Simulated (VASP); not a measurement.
# SnF4 (I4/mmm) in VASP: further runs, part 2 of 2

VASP 6.6.1. Earlier steps stand in the parts before.

## Step 3: Single point, PBEsol (strain +0.080 along x and y, -0.080 along z)

Input file INCAR:

```
ALGO = Normal
EDIFF = 1E-7
ENCUT = 520
GGA = PS
ISIF = 2
ISMEAR = 0
LASPH = T
LCHARG = F
LREAL = F
LWAVE = F
NBANDS = 29
NELM = 60
PREC = Accurate
SIGMA = 0.05
```

Input file KPOINTS:

```
k-points
0
Gamma
  8 8 8
```

Input file POSCAR:

```
SnF4
1.0
   -2.1870000000      2.1870000000      3.6478000000
    2.1870000000     -2.1870000000      3.6478000000
    2.1870000000      2.1870000000     -3.6478000000
Sn F
1 4
Direct
    0.0000000000      0.0000000000      0.0000000000
    0.2370000000      0.2370000000      0.0000000000
    0.7630000000      0.7630000000      0.0000000000
    0.5000000000      0.0000000000      0.5000000000
    0.0000000000      0.5000000000      0.5000000000
```

Potentials or basis: VASP PAW PBE potentials, release 64 (Sn_d, F).

Started as:

```console
> cat potpaw_PBE.64/Sn_d/POTCAR potpaw_PBE.64/F/POTCAR > POTCAR
> mpirun -np 1 vasp_std > vasp.out
```

OUTCAR:

```text
EDIFF = 1E-7
   ENCUT = 520
   GGA = PS
   ISIF = 2
   ISMEAR = 0
   LASPH = T
   LREAL = F
   NELM = 60
   PREC = Accurate

 ion  position               nearest neighbor table
   1  0.000  0.000  0.000-   2 1.73   3 1.73   4 2.19   5 2.19   5 2.19   4 2.19
   2  0.237  0.237  0.000-   1 1.73
   3  0.763  0.763  0.000-   1 1.73
   4  0.500  0.000  0.500-   1 2.19   1 2.19
   5  0.000  0.500  0.500-   1 2.19   1 2.19

  LATTYP: Found a body centered tetragonal cell.
 ALAT       =     4.3740000000
 C/A-ratio  =     1.6679469593

  Lattice vectors:

 A1 = (  -2.1870000000,   2.1870000000,   3.6478000000)
 A2 = (   2.1870000000,  -2.1870000000,   3.6478000000)
 A3 = (   2.1870000000,   2.1870000000,  -3.6478000000)

Analysis of symmetry for initial positions (statically):
=====================================================================
 Subroutine PRICEL returns:
 Original cell was already a primitive cell.

 Routine SETGRP: Setting up the symmetry group for a
 body centered tetragonal supercell.

 Subroutine GETGRP returns: Found 16 space group operations
 (whereof 16 operations were pure point group operations)
 out of a pool of 16 trial point group operations.

The static configuration has the point symmetry D_4h.

Analysis of symmetry for dynamics (positions and initial velocities):
=====================================================================
 Subroutine PRICEL returns:
 Original cell was already a primitive cell.

 Routine SETGRP: Setting up the symmetry group for a
 body centered tetragonal supercell.

 Subroutine GETGRP returns: Found 16 space group operations
 (whereof 16 operations were pure point group operations)
[... 123 lines left out ...]
   ISMEAR =     0;   SIGMA  =   0.05  broadening in eV -4-tet -1-fermi 0-gaus
   EFERMI_NEDOS =   21; number of points for ismear=-14 and -15
   IALGO  =     38    algorithm
   IMIX   =      4    mixing-type and parameters
     AMIX     =   0.40;   BMIX     =  1.00
     AMIX_MAG =   1.60;   BMIX_MAG =  1.00
  volume/ion in A,a.u.               =      13.96        94.19
  Fermi-wavevector in a.u.,A,eV,Ry     =   1.382171  2.611924 25.992520  1.910396
  Thomas-Fermi vector in A             =   2.506887
   LORBIT       =      0    0 simple, 1 ext, 2 COOP (PROOUT), +10 PAW based schemes
   GGA     = PS    functional components
   LHFCALC =     F    Hartree Fock is set to
   AEXX    =    0.0000 exact exchange contribution
   IVDW    =     0    specifies the selected vdW correction
   LEPSILON=     F    determine dielectric tensor
   LRPA    =     F    only Hartree local field effects (RPA)
 non-spin polarized calculation
 Gauss-broadening in eV      SIGMA  =   0.05
  energy-cutoff  :      520.00
  volume of cell :       69.79
 maximum number of plane-waves:      1904
   NGX = 17   NGY = 17   NGZ = 17

 number of electron      41.9999966 magnetization

 Free energy of the ion-electron system (eV)
  ---------------------------------------------------
  ext. energy  EPLUGINS =         0.00000000
  ---------------------------------------------------
  free energy    TOTEN  =       -22.63879436 eV

  energy without entropy =      -22.63879436  energy(sigma->0) =      -22.63879436

 E-fermi :  -0.7736     XC(G=0):  -9.5602

 val. band max:       -1.0656697293   @ k =   0.5000   0.5000   0.0000
 cond. band min:       2.9747593403   @ k =   0.0000   0.0000   0.0000
 fundamental gap:      4.0404290696
 Fermi energy:        -0.7736265058

 k-point     1 :       0.0000    0.0000    0.0000
  band No.  band energies     occupation
      1     -24.1072      2.00000
      2     -21.9917      2.00000
      3     -21.3893      2.00000
      4     -21.1222      2.00000
      5     -19.7260      2.00000
      6     -19.6750      2.00000
[... 757 lines left out ...]
     28      14.8197      0.00000
     29      15.6967      0.00000

 [... further k-points ...]

------------------------ aborting loop because EDIFF is reached ----------------------------------------

  FORCE on cell =-STRESS in cart. coord.  units (eV):
  Direction    XX          YY          ZZ          XY          YZ          ZX
  --------------------------------------------------------------------------------------
  -------------------------------------------------------------------------------------
  Total       -4.8392134     -4.8392134     20.5732354      0.0000000     -0.0000000      0.0000000
  in kB     -111.0955794   -111.0955794    472.3072390      0.0000000     -0.0000000      0.0000000
  external PRESSURE =      83.3720268 kB  Pullay stress =       0.0000000 kB

 VOLUME and BASIS-vectors are now :
 -----------------------------------------------------------------------------
  energy-cutoff  :      520.00
  volume of cell :       69.79
      direct lattice vectors                 reciprocal lattice vectors
    -2.187000000  2.187000000  3.647800000     0.000000000  0.228623685  0.137068918
     2.187000000 -2.187000000  3.647800000     0.228623685  0.000000000  0.137068918
     2.187000000  2.187000000 -3.647800000     0.228623685  0.228623685  0.000000000

 POSITION                                       TOTAL-FORCE (eV/Angst)
 -----------------------------------------------------------------------------------
      0.00000      0.00000      0.00000        -0.000000     -0.000000     -0.000000
      0.00000      0.00000      1.72906        -0.000000     -0.000000      5.681222
      0.00000      0.00000      5.56654         0.000000      0.000000     -5.681222
      0.00000      2.18700      0.00000        -0.000000     -0.000000     -0.000000
      2.18700      0.00000      0.00000        -0.000000     -0.000000     -0.000000
 -----------------------------------------------------------------------------------
    total drift:                                0.000000      0.000000     -0.000000

  FREE ENERGIE OF THE ION-ELECTRON SYSTEM (eV)
  ---------------------------------------------------
  free  energy   TOTEN  =       -22.6387943626 eV

  energy  without entropy=      -22.6387943626  energy(sigma->0) =      -22.63879436
```

OSZICAR:

```text
N       E                     dE             d eps       ncg     rms          rms(c)
DAV:   1     0.501043721180E+03    0.50104E+03   -0.22188E+04  3730   0.192E+03
DAV:   2     0.322953627987E+02   -0.46875E+03   -0.44447E+03  4025   0.582E+02
DAV:   3    -0.234686246496E+02   -0.55764E+02   -0.55371E+02  3818   0.169E+02
DAV:   4    -0.253389128786E+02   -0.18703E+01   -0.18682E+01  4023   0.343E+01
DAV:   5    -0.253849216889E+02   -0.46009E-01   -0.46006E-01  4060   0.535E+00    0.115E+01
DAV:   6    -0.227676662133E+02    0.26173E+01   -0.69951E+00  5108   0.373E+01    0.561E+00
DAV:   7    -0.226842882747E+02    0.83378E-01   -0.44290E-01  4255   0.528E+00    0.258E+00
DAV:   8    -0.226388764373E+02    0.45412E-01   -0.72000E-02  5086   0.335E+00    0.494E-01
DAV:   9    -0.226383095740E+02    0.56686E-03   -0.12699E-02  5259   0.146E+00    0.135E-01
DAV:  10    -0.226387254429E+02   -0.41587E-03   -0.25870E-03  3817   0.341E-01    0.809E-02
DAV:  11    -0.226387917939E+02   -0.66351E-04   -0.10171E-04  3892   0.844E-02    0.315E-02
DAV:  12    -0.226387943049E+02   -0.25110E-05   -0.95056E-06  4624   0.437E-02    0.970E-03
DAV:  13    -0.226387943760E+02   -0.71152E-07   -0.23028E-06  4198   0.138E-02    0.303E-03
DAV:  14    -0.226387943626E+02    0.13448E-07   -0.20547E-07  3664   0.583E-03
   1 F= -.22638794E+02 E0= -.22638794E+02  d E =-.168266E-18
```

Run time: 63 s. Hardware: 1 thread of Intel Xeon 6975P-C (Granite Rapids), shared host; peak memory 0.25 GiB.

What came out:

| Quantity | Value |
| --- | --- |
| Free energy | -22.6388 eV |
| Pressure | 8.3 GPa |
| Largest force | 5.681 eV/Å |
| Band gap on the k mesh | 4.04 eV (least direct gap 4.38 eV) |

Forces in eV/Å, atoms in the order of the input:
```
Sn   0.000  0.000  0.000
F    0.000  0.000  5.681
F    0.000  0.000 -5.681
F    0.000  0.000  0.000
F    0.000  0.000  0.000
```

Stress tensor (GPa, compression positive):
```
-11.11   0.00   0.00
  0.00 -11.11   0.00
  0.00   0.00  47.23
```

Caveat: the cell differs from its parent crystal (strain +0.080 along x and y, -0.080 along z); the cell stands under pressure; the PAW data sets were made with another functional, which shifts forces and pressure a little; spin-orbit coupling is left out, which moves the levels of the heavy elements.

## Step 4: Single point, PBEsol (strain +0.000 along x and y, +0.080 along z)

Input file INCAR:

```
PREC = Accurate ; ENCUT = 520
EDIFF = 1E-6 ; ISMEAR = 0
SIGMA = 0.05 ; LREAL = F
LASPH = T ; NELM = 100
ALGO = Normal ; ISIF = 2
LWAVE = F ; LCHARG = T
GGA = PS ; LELF = T
LVHAR = T ; NBANDS = 29
```

Input file KPOINTS:

```
Automatic mesh
0
Gamma
  8 8 8
```

Edit POSCAR of step 3 so:

```diff
@@ -2,5 +2,5 @@
 1.0
-   -2.1870000000      2.1870000000      3.6478000000
-    2.1870000000     -2.1870000000      3.6478000000
-    2.1870000000      2.1870000000     -3.6478000000
+   -2.0250000000      2.0250000000      4.2822000000
+    2.0250000000     -2.0250000000      4.2822000000
+    2.0250000000      2.0250000000     -4.2822000000
 Sn F
```

Started as:

```console
> cat potpaw_PBE.64/Sn_d/POTCAR potpaw_PBE.64/F/POTCAR > POTCAR
> mpirun -np 1 vasp_std > vasp.out
```

Wall time 67 s (1 thread of Intel Xeon 6975P-C (Granite Rapids), shared host); peak memory 0.29 GiB.

Results (log left out):

- Free energy: -23.4894 eV
- Pressure: -5.5 GPa
- Largest force: 2.187 eV/Å
- Band gap on the k mesh: 1.90 eV (least direct gap 2.09 eV)

Forces on the atoms (eV/Å):
```
Sn   0.000  0.000  0.000
F    0.000  0.000 -2.187
F    0.000  0.000  2.187
F    0.000  0.000  0.000
F    0.000  0.000  0.000
```

Stress tensor (GPa, compression positive):
```
  3.00   0.00   0.00
  0.00   3.00   0.00
  0.00   0.00 -22.44
```

Levels at points of the mesh, in eV from the valence-band top:
```tsv
k point	band 18	band 19	band 20	band 21	band 22	band 23	band 24	band 25
(0.00, 0.00, 0.00)	-1.22	-1.22	-0.20	-0.20	1.90	10.46	11.53	11.56
(0.50, 0.00, 0.00)	-0.87	-0.73	-0.67	-0.67	4.39	8.18	10.00	11.13
(0.50, 0.50, 0.00)	-1.49	-1.06	-0.17	0.00	6.16	7.63	8.14	9.31
(0.50, 0.50, 0.50)	-1.15	-1.15	-0.15	-0.15	2.80	8.93	11.36	11.99
```

Caveat: the cell differs from its parent crystal (strain +0.000 along x and y, +0.080 along z); the cell stands under tension; the PAW data sets were made with another functional, which shifts forces and pressure a little; spin-orbit coupling is left out, which moves the levels of the heavy elements. A k mesh can miss the band edges.

## Step 5: Single point, PBEsol (strain +0.040 along x and y, +0.000 along z)

Input file INCAR:

```
SYSTEM = SnF4
PREC = Accurate
ENCUT = 520
EDIFF = 1E-6
ISMEAR = 0
SIGMA = 0.05
LREAL = .False.
LASPH = .True.
NELM = 60
ALGO = Normal
ISIF = 2
LWAVE = .False.
LCHARG = .False.
GGA = PS
NBANDS = 29
```

Input file KPOINTS:

```
Automatic mesh
0
Gamma
  8 8 8
  0 0 0
```

Edit POSCAR of step 4 so:

```diff
@@ -2,5 +2,5 @@
 1.0
-   -2.0250000000      2.0250000000      4.2822000000
-    2.0250000000     -2.0250000000      4.2822000000
-    2.0250000000      2.0250000000     -4.2822000000
+   -2.1060000000      2.1060000000      3.9650000000
+    2.1060000000     -2.1060000000      3.9650000000
+    2.1060000000      2.1060000000     -3.9650000000
 Sn F
```

Started as:

```console
> cat potpaw_PBE.64/Sn_d/POTCAR potpaw_PBE.64/F/POTCAR > POTCAR
> mpirun -np 1 vasp_std > vasp.out
```

Run time: 82 s. Hardware: 1 thread of Intel Xeon 6975P-C (Granite Rapids), shared host; peak memory 0.28 GiB.

The run converged. Its results:

| Item | Value |
| --- | --- |
| Free energy | -23.7864 eV |
| Pressure | -3.0 GPa |
| Largest force | 0.306 eV/Å |
| Band gap on the k mesh | 3.27 eV (least direct gap 3.47 eV) |

Forces on the atoms (eV/Å):
```
Sn   0.000  0.000  0.000
F    0.000  0.000  0.306
F    0.000  0.000 -0.306
F    0.000  0.000  0.000
F    0.000  0.000  0.000
```

Stress tensor (GPa, compression positive):
```
-6.02  0.00  0.00
 0.00 -6.02  0.00
 0.00  0.00  3.05
```

Levels at points of the mesh, in eV from the valence-band top:
| k point | band 17 | band 18 | band 19 | band 20 | band 21 | band 22 | band 23 | band 24 | band 25 | band 26 |
| --- | --- | --- | --- | --- | --- | --- | --- | --- | --- | --- |
| (0.00, 0.00, 0.00) | -1.00 | -1.00 | -0.80 | -0.20 | -0.20 | 3.27 | 11.60 | 12.08 | 12.08 | 13.80 |
| (0.50, 0.00, 0.00) | -1.07 | -0.61 | -0.59 | -0.47 | -0.26 | 5.64 | 8.99 | 11.71 | 11.72 | 13.86 |
| (0.50, 0.50, 0.00) | -0.78 | -0.74 | -0.32 | -0.23 | 0.00 | 7.25 | 8.40 | 8.91 | 11.21 | 13.82 |
| (0.50, 0.50, 0.50) | -1.14 | -0.73 | -0.73 | -0.14 | -0.14 | 4.32 | 10.39 | 12.47 | 12.47 | 12.76 |

Caveat: the cell differs from its parent crystal (strain +0.040 along x and y, +0.000 along z); the PAW data sets were made with another functional, which shifts forces and pressure a little; spin-orbit coupling is left out, which moves the levels of the heavy elements. A k mesh can miss the band edges.

## Step 6: Single point, PBEsol (strain +0.080 along x and y, -0.040 along z)

Input file INCAR:

```
SYSTEM = SnF4
PREC = Accurate
ENCUT = 520
EDIFF = 1E-6
ISMEAR = 0
SIGMA = 0.05
LREAL = .FALSE.
LASPH = .TRUE.
NELM = 100
ALGO = Normal
ISIF = 2
LWAVE = .FALSE.
LCHARG = .TRUE.
GGA = PS
LELF = .TRUE.
LVHAR = .TRUE.
NBANDS = 29
```

Input file KPOINTS:

```
regular mesh
0
G
  8 8 8
  0 0 0
```

Edit POSCAR of step 5 so:

```diff
@@ -2,5 +2,5 @@
 1.0
-   -2.1060000000      2.1060000000      3.9650000000
-    2.1060000000     -2.1060000000      3.9650000000
-    2.1060000000      2.1060000000     -3.9650000000
+   -2.1870000000      2.1870000000      3.8064000000
+    2.1870000000     -2.1870000000      3.8064000000
+    2.1870000000      2.1870000000     -3.8064000000
 Sn F
```

Potentials or basis: VASP PAW PBE potentials, release 64 (Sn_d, F).

Started as:

```console
> cat potpaw_PBE.64/Sn_d/POTCAR potpaw_PBE.64/F/POTCAR > POTCAR
> mpirun -np 1 vasp_std > vasp.out
```

It took 59 s on 1 thread of Intel Xeon 6975P-C (Granite Rapids), shared host; peak memory 0.25 GiB.

The run converged. Its results:

| Item | Value |
| --- | --- |
| Free energy | -23.2727 eV |
| Pressure | -1.1 GPa |
| Largest force | 2.414 eV/Å |
| Band gap on the k mesh | 3.50 eV (least direct gap 3.90 eV) |

Forces in eV/Å, atoms in the order of the input:
```
Sn   0.000  0.000  0.000
F    0.000  0.000  2.414
F    0.000  0.000 -2.414
F    0.000  0.000  0.000
F    0.000  0.000  0.000
```

Stress tensor (GPa, compression positive):
```
-11.85   0.00   0.00
  0.00 -11.85   0.00
  0.00   0.00  20.35
```

Levels at points of the mesh, in eV from the valence-band top:
```csv
k point,band 18,band 19,band 20,band 21,band 22,band 23,band 24,band 25
"(0.00, 0.00, 0.00)",-0.67,-0.44,-0.44,-0.40,3.50,11.58,11.58,11.73
"(0.50, 0.00, 0.00)",-0.68,-0.46,-0.45,-0.17,5.69,8.71,11.28,11.90
"(0.50, 0.50, 0.00)",-0.61,-0.36,-0.16,0.00,7.13,8.18,8.63,11.54
"(0.50, 0.50, 0.50)",-0.63,-0.46,-0.45,-0.45,4.58,10.57,11.89,11.89
```

Caveat: the cell differs from its parent crystal (strain +0.080 along x and y, -0.040 along z); the PAW data sets were made with another functional, which shifts forces and pressure a little; spin-orbit coupling is left out, which moves the levels of the heavy elements. A k mesh can miss the band edges.

## Step 7: The runs side by side

```csv
cell,gap on the mesh (eV),pressure (GPa),largest force (eV/Å)
"a = 4.833 Å, angles 128.3, 128.3, 76.1°, 5 atoms",4.03,4.6,2.63
"a = 4.783 Å, angles 125.6, 125.6, 80.6°, 5 atoms",4.04,8.3,5.68
"a = 5.152 Å, angles 133.7, 133.7, 67.5°, 5 atoms",1.90,-5.5,2.19
"a = 4.959 Å, angles 129.7, 129.7, 73.8°, 5 atoms",3.27,-3.0,0.31
"a = 4.905 Å, angles 127.0, 127.0, 78.2°, 5 atoms",3.50,-1.1,2.41
```

Alike in all rows: task single point; level PBEsol; potentials or basis VASP PAW PBE potentials, release 64 (Sn_d, F); no spin polarisation; k mesh 8 × 8 × 8; cutoff (eV) 520; smearing gaussian 0.05 eV.

Caveats: the PAW data sets were made with another functional, which shifts forces and pressure a little; spin-orbit coupling is left out, which moves the levels of the heavy elements; the cell stands under pressure (at least some runs); the cell stands under tension (at least some runs).

Absolute energies hang on the potentials; compare differences alone.
